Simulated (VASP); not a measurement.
# CdS (Greenockite) (P6_3mc) in VASP: further runs, part 2 of 2

VASP 6.6.1.

## Step 4: Single point, PBE+D3(BJ) (volume changed by +4%)

File INCAR:

```
SYSTEM = CdS
PREC = Accurate
ENCUT = 520
EDIFF = 1E-7
ISMEAR = 0
SIGMA = 0.01
LREAL = .FALSE.
LASPH = .TRUE.
NELM = 60
ALGO = Normal
ISIF = 2
LWAVE = .FALSE.
LCHARG = .TRUE.
GGA = PE
IVDW = 12
LELF = .TRUE.
LVHAR = .TRUE.
NBANDS = 26
```

File KPOINTS:

```
Automatic mesh
0
G
  12 12 4
  0 0 0
```

File POSCAR:

```
CdS
1.0
    4.2046115284      0.0000000000      0.0000000000
   -2.1023057642      3.6413003967      0.0000000000
    0.0000000000      0.0000000000      6.8256549035
Cd S
2 2
Direct
    0.3333333333      0.6666666667     -0.0010795094
    0.6666666667      0.3333333333      0.4989204906
    0.3333333333      0.6666666667      0.3760795094
    0.6666666667      0.3333333333      0.8760795094
```

Potentials or basis: VASP PAW PBE potentials, release 64 (Cd, S).

Launch:

```
cat potpaw_PBE.64/Cd/POTCAR potpaw_PBE.64/S/POTCAR > POTCAR
mpirun -np 1 vasp_std > vasp.out
```

OUTCAR:

```text
SYSTEM = CdS
   PREC = Accurate
   ENCUT = 520
   EDIFF = 1E-7
   ISMEAR = 0
   LREAL = .FALSE.
   LASPH = .TRUE.
   NELM = 60
   ISIF = 2
   GGA = PE
   IVDW = 12
 IVDW          = 12

 ion  position               nearest neighbor table
   1  0.333  0.667  0.999-   4 2.57   4 2.57   4 2.57   3 2.57
   2  0.667  0.333  0.499-   3 2.57   3 2.57   3 2.57   4 2.57
   3  0.333  0.667  0.376-   2 2.57   2 2.57   2 2.57   1 2.57
   4  0.667  0.333  0.876-   1 2.57   1 2.57   1 2.57   2 2.57

  LATTYP: Found a hexagonal cell.
 ALAT       =     4.2046115284
 C/A-ratio  =     1.6233734930

  Lattice vectors:

 A1 = (   4.2046115284,   0.0000000000,   0.0000000000)
 A2 = (  -2.1023057642,   3.6413003967,   0.0000000000)
 A3 = (   0.0000000000,   0.0000000000,   6.8256549035)

Analysis of symmetry for initial positions (statically):
=====================================================================
 Subroutine PRICEL returns:
 Original cell was already a primitive cell.

 Routine SETGRP: Setting up the symmetry group for a
 hexagonal supercell.

 Subroutine GETGRP returns: Found 12 space group operations
 (whereof  6 operations were pure point group operations)
 out of a pool of 24 trial point group operations.

The static configuration has the point symmetry C_3v.
 The point group associated with its full space group is C_6v.

Analysis of symmetry for dynamics (positions and initial velocities):
=====================================================================
 Subroutine PRICEL returns:
 Original cell was already a primitive cell.

 Routine SETGRP: Setting up the symmetry group for a
 hexagonal supercell.

 Subroutine GETGRP returns: Found 12 space group operations
 (whereof  6 operations were pure point group operations)
 out of a pool of 24 trial point group operations.

The dynamic configuration has the point symmetry C_3v.
 The point group associated with its full space group is C_6v.

 Subroutine INISYM returns: Found 12 space group operations
 (whereof  6 operations are pure point group operations),
 and found     1 'primitive' translations

----------------------------------------------------------------------------------------

                                     Primitive cell

  volume of cell :     104.5025

  direct lattice vectors                    reciprocal lattice vectors
     4.204611528  0.000000000  0.000000000     0.237834100  0.137313582  0.000000000
    -2.102305764  3.641300397  0.000000000     0.000000000  0.274627164  0.000000000
     0.000000000  0.000000000  6.825654904     0.000000000  0.000000000  0.146506088

  length of vectors
     4.204611528  4.204611528  6.825654904     0.274627164  0.274627164  0.146506088

  position of ions in fractional coordinates (direct lattice)
     0.333333333  0.666666667  0.998920491
     0.666666667  0.333333333  0.498920491
     0.333333333  0.666666667  0.376079509
     0.666666667  0.333333333  0.876079509

  ion indices of the primitive-cell ions
   primitive index   ion index
                 1           1
                 2           2
                 3           3
                 4           4

----------------------------------------------------------------------------------------

 KPOINTS: Automatic mesh
[... 24 lines left out ...]
            Coordinates               Weight
  0.000000  0.000000  0.000000      1.000000
  0.083333  0.000000  0.000000      6.000000
  0.166667  0.000000  0.000000      6.000000
  0.250000 -0.000000  0.000000      6.000000
  0.333333  0.000000  0.000000      6.000000
  0.416667  0.000000  0.000000      6.000000
[... 16 lines left out ...]
  0.250000 -0.000000  0.250000     12.000000
  0.333333  0.000000  0.250000     12.000000
 [... further k-points ...]
   k-points           NKPTS =     57   k-points in BZ     NKDIM =     57   number of bands    NBANDS=     26
   number of dos      NEDOS =    301   number of ions     NIONS =      4
   total plane-waves  NPLWV =  55296
   dimension x,y,z NGX =    32 NGY =   32 NGZ =   54
   dimension x,y,z NGXF=    64 NGYF=   64 NGZF=  108
   ions per type =               2   2
   NGX,Y,Z   is equivalent  to a cutoff of  12.65, 12.65, 13.15 a.u.
   NGXF,Y,Z  is equivalent  to a cutoff of  25.30, 25.30, 26.30 a.u.
 SYSTEM =  CdS
   PREC   = accura    normal or accurate (medium, high low for compatibility)
   ISTART =      0    job   : 0-new  1-cont  2-samecut
   ICHARG =      2    charge: 1-file 2-atom 10-const
   ISPIN  =      1    spin polarized calculation?
   LNONCOLLINEAR =      F non collinear calculations
   LSORBIT =      F    spin-orbit coupling
   LASPH  =      T    aspherical Exc in radial PAW
   ENCUT  =  520.0 eV  38.22 Ry    6.18 a.u.   7.82  7.82 12.69*2*pi/ulx,y,z
   NELM   =     60;   NELMIN=  2; NELMDL= -5     # of ELM steps
   EDIFF  = 0.1E-06   stopping-criterion for ELM
   LREAL  =      F    real-space projection
   EDIFFG = 0.1E-05   stopping-criterion for IOM
   NSW    =      0    number of steps for IOM
   IBRION =     -1    ionic relax: 0-MD 1-quasi-New 2-CG
   NFREE  =      0    steps in history (QN), initial steepest desc. (CG)
   ISIF   =      2    stress and relaxation
   ISYM   =      2    0-nonsym 1-usesym 2-fastsym
   POTIM  = 0.5000    time-step for ionic-motion
   TEBEG  =    0.0;   TEEND  =   0.0 temperature during run
   PSTRESS=    0.0 pullay stress
   NELECT =      36.0000    total number of electrons
   NUPDOWN=      -1.0000    fix difference up-down
   EMIN   =  10.00;   EMAX   =-10.00  energy-range for DOS
   EFERMI =   0.00;   METHOD = LEGACY
   ISMEAR =     0;   SIGMA  =   0.01  broadening in eV -4-tet -1-fermi 0-gaus
   EFERMI_NEDOS =   21; number of points for ismear=-14 and -15
   IALGO  =     38    algorithm
   IMIX   =      4    mixing-type and parameters
     AMIX     =   0.40;   BMIX     =  1.00
     AMIX_MAG =   1.60;   BMIX_MAG =  1.00
  volume/ion in A,a.u.               =      26.13       176.30
  Fermi-wavevector in a.u.,A,eV,Ry     =   1.147625  2.168697 17.919468  1.317044
  Thomas-Fermi vector in A             =   2.284304
   LORBIT       =      0    0 simple, 1 ext, 2 COOP (PROOUT), +10 PAW based schemes
   GGA     = PE    functional components
   LHFCALC =     F    Hartree Fock is set to
   AEXX    =    0.0000 exact exchange contribution
   IVDW    =    12    specifies the selected vdW correction
   LEPSILON=     F    determine dielectric tensor
   LRPA    =     F    only Hartree local field effects (RPA)
 non-spin polarized calculation
 Gauss-broadening in eV      SIGMA  =   0.01
  energy-cutoff  :      520.00
  volume of cell :      104.50
 maximum number of plane-waves:      2840
 NGX is ok and might be reduce to    32
   NGX = 15   NGY = 15   NGZ = 25

 number of electron      36.0000003 magnetization

 Free energy of the ion-electron system (eV)
  ---------------------------------------------------
  ext. energy  EPLUGINS =         0.00000000
  ---------------------------------------------------
  free energy    TOTEN  =       -12.30004282 eV

  energy without entropy =      -12.30004282  energy(sigma->0) =      -12.30004282

 E-fermi :   0.9414     XC(G=0):  -8.9035

 val. band max:        0.8810509162   @ k =   0.0000   0.0000   0.0000
 cond. band min:       1.9905181056   @ k =   0.0000   0.0000   0.0000
 fundamental gap:      1.1094671894
 Fermi energy:         0.9413719413

 k-point     1 :       0.0000    0.0000    0.0000
  band No.  band energies     occupation
      1     -11.1854      2.00000
      2     -10.7995      2.00000
      3      -6.6521      2.00000
      4      -6.6483      2.00000
      5      -6.6483      2.00000
      6      -6.5748      2.00000
[... 685 lines left out ...]
     25       8.6991      0.00000
     26       9.8404      0.00000

 [... further k-points ...]

------------------------ aborting loop because EDIFF is reached ----------------------------------------

 Edisp (eV)   -1.15693

 E8    (eV) :    -0.4707

  FORCE on cell =-STRESS in cart. coord.  units (eV):
  Direction    XX          YY          ZZ          XY          YZ          ZX
  --------------------------------------------------------------------------------------
  -------------------------------------------------------------------------------------
  Total      -1.26071    -1.26071    -1.18304     0.00000     0.00000     0.00000
  in kB     -19.32861   -19.32861   -18.13778     0.00000     0.00000     0.00000
  external pressure =      -18.93 kB  Pullay stress =        0.00 kB

 VOLUME and BASIS-vectors are now :
 -----------------------------------------------------------------------------
  energy-cutoff  :      520.00
  volume of cell :      104.50
      direct lattice vectors                 reciprocal lattice vectors
     4.204611528  0.000000000  0.000000000     0.237834100  0.137313582  0.000000000
    -2.102305764  3.641300397  0.000000000     0.000000000  0.274627164  0.000000000
     0.000000000  0.000000000  6.825654904     0.000000000  0.000000000  0.146506088

 POSITION                                       TOTAL-FORCE (eV/Angst)
 -----------------------------------------------------------------------------------
     -0.00000      2.42753      6.81829        -0.000000     -0.000000      0.003026
      2.10231      1.21377      3.40546         0.000000      0.000000      0.003026
     -0.00000      2.42753      2.56699         0.000000     -0.000000     -0.003026
      2.10231      1.21377      5.97982        -0.000000      0.000000     -0.003026
 -----------------------------------------------------------------------------------
    total drift:                               -0.000000     -0.000000     -0.001287

  FREE ENERGIE OF THE ION-ELECTRON SYSTEM (eV)
  ---------------------------------------------------
  free  energy   TOTEN  =       -13.4569683986 eV

  energy  without entropy=      -13.4569683986  energy(sigma->0) =      -13.45696840
```

OSZICAR:

```text
N       E                     dE             d eps       ncg     rms          rms(c)
DAV:   1     0.244710154802E+03    0.24471E+03   -0.17414E+04  2964   0.126E+03
DAV:   2     0.371609085524E+00   -0.24434E+03   -0.23621E+03  3190   0.316E+02
DAV:   3    -0.132527818592E+02   -0.13624E+02   -0.13536E+02  3572   0.742E+01
DAV:   4    -0.134009259615E+02   -0.14814E+00   -0.14800E+00  3358   0.741E+00
DAV:   5    -0.134032082277E+02   -0.22823E-02   -0.22821E-02  3524   0.927E-01    0.103E+01
DAV:   6    -0.123206782449E+02    0.10825E+01   -0.19537E+00  3892   0.138E+01    0.827E+00
DAV:   7    -0.123022051033E+02    0.18473E-01   -0.65864E-01  3076   0.431E+00    0.396E+00
DAV:   8    -0.123009945923E+02    0.12105E-02   -0.72227E-02  3184   0.262E+00    0.467E-01
DAV:   9    -0.122995722783E+02    0.14223E-02   -0.12898E-02  3322   0.135E+00    0.133E-01
DAV:  10    -0.122998849691E+02   -0.31269E-03   -0.11647E-03  3150   0.311E-01    0.121E-01
DAV:  11    -0.123000542376E+02   -0.16927E-03   -0.26748E-04  3242   0.110E-01    0.778E-02
DAV:  12    -0.123000415108E+02    0.12727E-04   -0.12887E-04  3166   0.827E-02    0.141E-02
DAV:  13    -0.123000422519E+02   -0.74108E-06   -0.17517E-05  3476   0.263E-02    0.882E-03
DAV:  14    -0.123000430386E+02   -0.78669E-06   -0.19676E-06  3058   0.112E-02    0.604E-03
DAV:  15    -0.123000428345E+02    0.20410E-06   -0.30040E-07  3212   0.301E-03    0.309E-03
DAV:  16    -0.123000428192E+02    0.15220E-07   -0.61782E-08  2126   0.182E-03
   1 F= -.13456968E+02 E0= -.13456968E+02  d E =-.308780E-20
```

Run time: 2 min. Hardware: 1 thread of AMD EPYC 7R43 (Zen 3), shared host; peak memory 0.27 GiB.

Results:

* Free energy: -13.4570 eV
* Pressure: -1.9 GPa
* Largest force: 0.003 eV/Å
* Band gap on the k mesh: 1.11 eV, direct
* Dispersion energy per atom: -0.289 eV

Forces in eV/Å, atoms in the order of the input:
```
Cd   0.000  0.000  0.003
Cd   0.000  0.000  0.003
S    0.000  0.000 -0.003
S    0.000  0.000 -0.003
```

Stress tensor (GPa, compression positive):
```
-1.93  0.00  0.00
 0.00 -1.93  0.00
 0.00  0.00 -1.81
```

Levels at points of the mesh, in eV from the valence-band top:
```tsv
k point	band 14	band 15	band 16	band 17	band 18	band 19	band 20	band 21	band 22	band 23
(0.00, 0.00, 0.00)	-0.69	-0.69	-0.03	0.00	0.00	1.11	2.72	6.47	6.47	6.81
(0.50, 0.00, 0.00)	-3.33	-2.43	-1.72	-1.17	-0.69	3.62	3.87	5.14	6.26	7.04
(0.00, 0.00, 0.50)	-2.35	-0.36	-0.36	-0.36	-0.36	2.75	2.75	6.14	6.14	6.82
(0.50, 0.00, 0.50)	-3.89	-1.23	-1.23	-1.21	-1.21	3.46	3.46	5.35	5.35	7.79
```

 A k mesh can miss the band edges.

## Step 5: Overview

```tsv
level	cell	gap on the mesh (eV)	pressure (GPa)
r2SCAN+D4	a = 4.150, b = 4.150, c = 6.737 Å, angles 90.0, 90.0, 120.0°, 4 atoms	1.66	0.3
PBE	a = 4.036, b = 4.036, c = 6.552 Å, angles 90.0, 90.0, 120.0°, 4 atoms	1.40	8.8
PBE+D3(BJ)	a = 4.205, b = 4.205, c = 6.826 Å, angles 90.0, 90.0, 120.0°, 4 atoms	1.11	-1.9
```

Alike in all rows: task single point; potentials or basis VASP PAW PBE potentials, release 64 (Cd, S); no spin polarisation; k mesh 12 × 12 × 4; cutoff (eV) 520; smearing gaussian 0.01 eV.

Caveats: the PAW data sets were made with another functional, which shifts forces and pressure a little (some runs).

Absolute energies hang on the potentials; compare differences alone.

## Step 6: How close it comes

Step 2. A measured gap of CdS is 2.5809 eV (quoted in “Isotope dependence of band-gap energy”, 2008, arxiv:0807.2152); the calculated 1.66 eV misses it by -0.92 eV. Spin-orbit coupling on Cd is left out. The value is that of r2SCAN+D4 on a finite k mesh, which can miss the band edges, without temperature or zero-point motion.
